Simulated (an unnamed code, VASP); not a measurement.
# Ag2O (Pn-3m): VASP beside the unnamed code, part 2 of 2

One calculation is typed for both programs; each brings its own data sets. How far apart do they land? The cell is taken from a series of runs on this material, whose earlier steps may have relaxed, scaled, displaced or heated it; both programs get it as it stands.

VASP 6.6.1 and the unnamed code.

So far: The starting structure; the unnamed code: relaxation of cell and atoms, PBE; VASP: relaxation of cell and atoms, PBE.

### 3. VASP: relaxation of cell and atoms, PBE (continued)

Level of this step: VASP Kohn-Sham DFT of a periodic cell, PBE, VASP PAW PBE potentials, recommended; plane waves and PAW (Ag, O) (VASP).

Numbers of over 12 decimals in the logs are rounded to 6 here.

OUTCAR, selected parts (step 3):

```text
 ion  position               nearest neighbor table
   1  0.250  0.250  0.750-   5 2.06   6 2.06   4 3.36   2 3.36   3 3.36   2 3.36   3 3.36   3 3.36
                             4 3.36   3 3.36   2 3.36   4 3.36   2 3.36   4 3.36
   2  0.750  0.250  0.250-   5 2.06   6 2.06   4 3.36   1 3.36   3 3.36   1 3.36   4 3.36   3 3.36
                             4 3.36   4 3.36   1 3.36   3 3.36   1 3.36   3 3.36
   3  0.250  0.750  0.250-   5 2.06   6 2.06   4 3.36   1 3.36   2 3.36   1 3.36   4 3.36   1 3.36
                             2 3.36   1 3.36   2 3.36   4 3.36   4 3.36   2 3.36
   4  0.750  0.750  0.750-   5 2.06   6 2.06   3 3.36   1 3.36   2 3.36   2 3.36   3 3.36   1 3.36
                             2 3.36   2 3.36   1 3.36   3 3.36   3 3.36   1 3.36
   5  0.000  0.000  0.000-   1 2.06   2 2.06   3 2.06   4 2.06
   6  0.500  0.500  0.500-   1 2.06   2 2.06   3 2.06   4 2.06

----------------------------------------------------------------------------------------

  volume of cell :     107.4422

  direct lattice vectors                    reciprocal lattice vectors
     4.753990700  0.000000000  0.000000000     0.210349591  0.000000000  0.000000000
     0.000000000  4.753990700  0.000000000     0.000000000  0.210349591  0.000000000
     0.000000000  0.000000000  4.753990700     0.000000000  0.000000000  0.210349591

 Following reciprocal coordinates:
            Coordinates               Weight
  0.000000  0.000000  0.000000      1.000000
  0.125000  0.000000  0.000000      6.000000
  0.250000  0.000000  0.000000      6.000000
  0.375000  0.000000  0.000000      6.000000
[...]
27       3.5253      1.99997
     28       3.5470      1.99996
     29       5.5220      0.00000
     30       6.7499      0.00000
     31       7.7316      0.00000
     32       9.3221      0.00000
     33       9.7443      0.00000

 k-point    19 :       0.5000    0.1250    0.1250
  band No.  band energies     occupation
      1     -14.1562      2.00000
      2     -14.0820      2.00000
      3      -1.9346      2.00000
      4      -1.9140      2.00000
      5      -1.4619      2.00000
      6      -1.1874      2.00000
      7      -0.9016      2.00000
      8      -0.8787      2.00000
      9       0.3399      2.00000
     10       0.4941      2.00000
     11       0.5142      2.00000
     12       0.5880      2.00000
     13       0.6211      2.00000
     14       0.7541      2.00000
     15       0.8016      2.00000
     16       0.8567      2.00000
     17       1.0498      2.00000
     18       1.0552      2.00000
     19       1.1822      2.00000
     20       1.2153      2.00000
     21       1.2293      2.00000
     22       1.3549      2.00000
     23       1.7027      2.00000
     24       1.9453      2.00000
     25       2.3829      2.00000
     26       2.5770      2.00000
     27       3.4418      2.00000
     28       3.5029      1.99998
     29       6.0950      0.00000
     30       6.2197      0.00000
     31       8.2729      0.00000
     32       8.6632      0.00000
     33      10.1067      0.00000

 k-point    20 :       0.2500    0.2500    0.1250
  band No.  band energies     occupation
      1     -14.2607      2.00000
      2     -13.9737      2.00000
      3      -2.1756      2.00000
      4      -2.0815      2.00000
      5      -1.5639      2.00000
      6      -1.1403      2.00000
      7      -0.5704      2.00000
      8      -0.4032      2.00000
      9       0.1989      2.00000
     10       0.2387      2.00000
     11       0.3154      2.00000
     12       0.6496      2.00000
     13       0.6715      2.00000
     14       0.7618      2.00000
     15       0.9095      2.00000
     16       0.9875      2.00000
     17       0.9965      2.00000
     18       1.0204      2.00000
     19       1.1498      2.00000
     20       1.2752      2.00000
     21       1.3266      2.00000
     22       1.3702      2.00000
     23       1.7568      2.00000
     24       1.9856      2.00000
     25       2.1285      2.00000
     26       2.8688      2.00000
     27       3.3405      2.00000
     28       3.5913      1.99990
     29       5.2951      0.00000
     30       7.1322      0.00000
     31       7.3699      0.00000
     32       9.0917      0.00000
     33       9.5582      0.00000

 k-point    21 :       0.3750    0.2500    0.1250
  band No.  band energies     occupation
      1     -14.2137      2.00000
      2     -14.0202      2.00000
      3      -2.0938      2.00000
      4      -1.9915      2.00000
      5      -1.4492      2.00000
      6      -1.2383      2.00000
      7      -0.7441      2.00000
      8      -0.5686      2.00000
      9       0.3110      2.00000
     10       0.3389      2.00000
     11       0.4174      2.00000
     12       0.6621      2.00000
     13       0.7502      2.00000
     14       0.7771      2.00000
     15       0.7898      2.00000
     16       0.8586      2.00000
     17       0.9313      2.00000
     18       1.0685      2.00000
     19       1.1014      2.00000
     20       1.2406      2.00000
     21       1.3002      2.00000
     22       1.3173      2.00000
     23       1.7918      2.00000
     24       2.1367      2.00000
     25       2.3150      2.00000
     26       2.6017      2.00000
     27       3.3322      2.00000
     28       3.4508      1.99999
     29       5.7467      0.00000
     30       6.8110      0.00000
     31       7.6137      0.00000
     32       8.7780      0.00000
     33       9.4086      0.00000

 [... further k-points ...]

------------------------ aborting loop because EDIFF is reached ----------------------------------------

  FORCE on cell =-STRESS in cart. coord.  units (eV):
  Direction    XX          YY          ZZ          XY          YZ          ZX
  --------------------------------------------------------------------------------------
  augment   381.58163   381.58163   381.58163    -0.00000    -0.00000    -0.00000
  -------------------------------------------------------------------------------------
  Total        0.0025065      0.0025065      0.0025065     -0.0000000      0.0000000     -0.0000000
  in kB        0.0361117      0.0361117      0.0361117     -0.0000000      0.0000000     -0.0000000
  external PRESSURE =       0.0361117 kB  Pullay stress =       0.0000000 kB

 VOLUME and BASIS-vectors are now :
 -----------------------------------------------------------------------------
  energy-cutoff  :      600.00
  volume of cell :      111.20
      direct lattice vectors                 reciprocal lattice vectors
     4.808851103  0.000000000  0.000000000     0.207949878  0.000000000  0.000000000
    -0.000000000  4.808851103  0.000000000    -0.000000000  0.207949878  0.000000000
     0.000000000 -0.000000000  4.808851103    -0.000000000 -0.000000000  0.207949878

 POSITION                                       TOTAL-FORCE (eV/Angst)
 -----------------------------------------------------------------------------------
      1.20221      1.20221      3.60664        -0.000000     -0.000000     -0.000000
      3.60664      1.20221      1.20221        -0.000000      0.000000      0.000000
      1.20221      3.60664      1.20221         0.000000     -0.000000     -0.000000
      3.60664      3.60664      3.60664        -0.000000     -0.000000     -0.000000
     -0.00000      0.00000      0.00000         0.000000     -0.000000      0.000000
      2.40443      2.40443      2.40443         0.000000     -0.000000      0.000000
 -----------------------------------------------------------------------------------
    total drift:                                0.000000      0.000000      0.000000

  FREE ENERGIE OF THE ION-ELECTRON SYSTEM (eV)
  ---------------------------------------------------
  free  energy   TOTEN  =       -21.4596520074 eV

  energy  without entropy=      -21.4572799503  energy(sigma->0) =      -21.45846598

 reached required accuracy - stopping structural energy minimisation

[... 3 further parts left out ...]
```

### 4. Differences

Known differences besides the potentials themselves: the data sets hold 88 valence electrons in the unnamed code (on its default PAW (the set named soft_2) files) and 56 in VASP; the cutoff is 420 eV in the unnamed code and 600 eV in VASP; the unnamed code adds a Pulay correction to the stress that steers its cell, VASP none. Total energies have different zeros and are not compared.

Both answers:

```
                                         quantity  unnamed   VASP  difference
                                      volume (Å³)  111.43  111.20     +0.21 %
edge a after relaxation, in the typed setting (Å)   4.812   4.809     +0.07 %
```

### 5. Summary of results

* difference in volume (relaxation of cell and atoms, PBE): 0.21 %

**Reading.** The difference in volume is 0.21 % (relaxation of cell and atoms, PBE), within the 1.2 % picked in this series as the mark of a large difference, as far as the stopping tolerances let one tell. The data sets hold unlike numbers of valence electrons (88 in the unnamed code and 56 in VASP), so part of the differences may come from the potentials. Such differences can come from data sets, numerical settings and the points named under the comparisons, not from the functional's error against experiment.

Measured cost of the runs behind these results (cell relaxation, PBE, Ag2O, 6 atoms, k-mesh 8×8×8), on shared hosts:

| program | cutoff | hardware | wall time |
| --- | --- | --- | --- |
| VASP | 600 eV | 1 MPI rank of an x86-64 processor (model not recorded) | not given |
| unnamed code | 420 eV | 1 thread of AMD EPYC 7R43 (Zen 3) | 32 s |

[Lines on the potential files, build, host, timing and source positions are cut from VASP's logs without a mark.]

[Logs are printed without paths, hosts, clocks, repeated set-up lines and the standing remarks that a program may print on its own settings, such as how far it seeks lower states.]

[Hosts, paths, dates, database ids (printed as entryN), source tags and the programs' standing remarks are cut or masked in the printed files.]

[VASP runs that did not converge can be left out without a line of their own.]
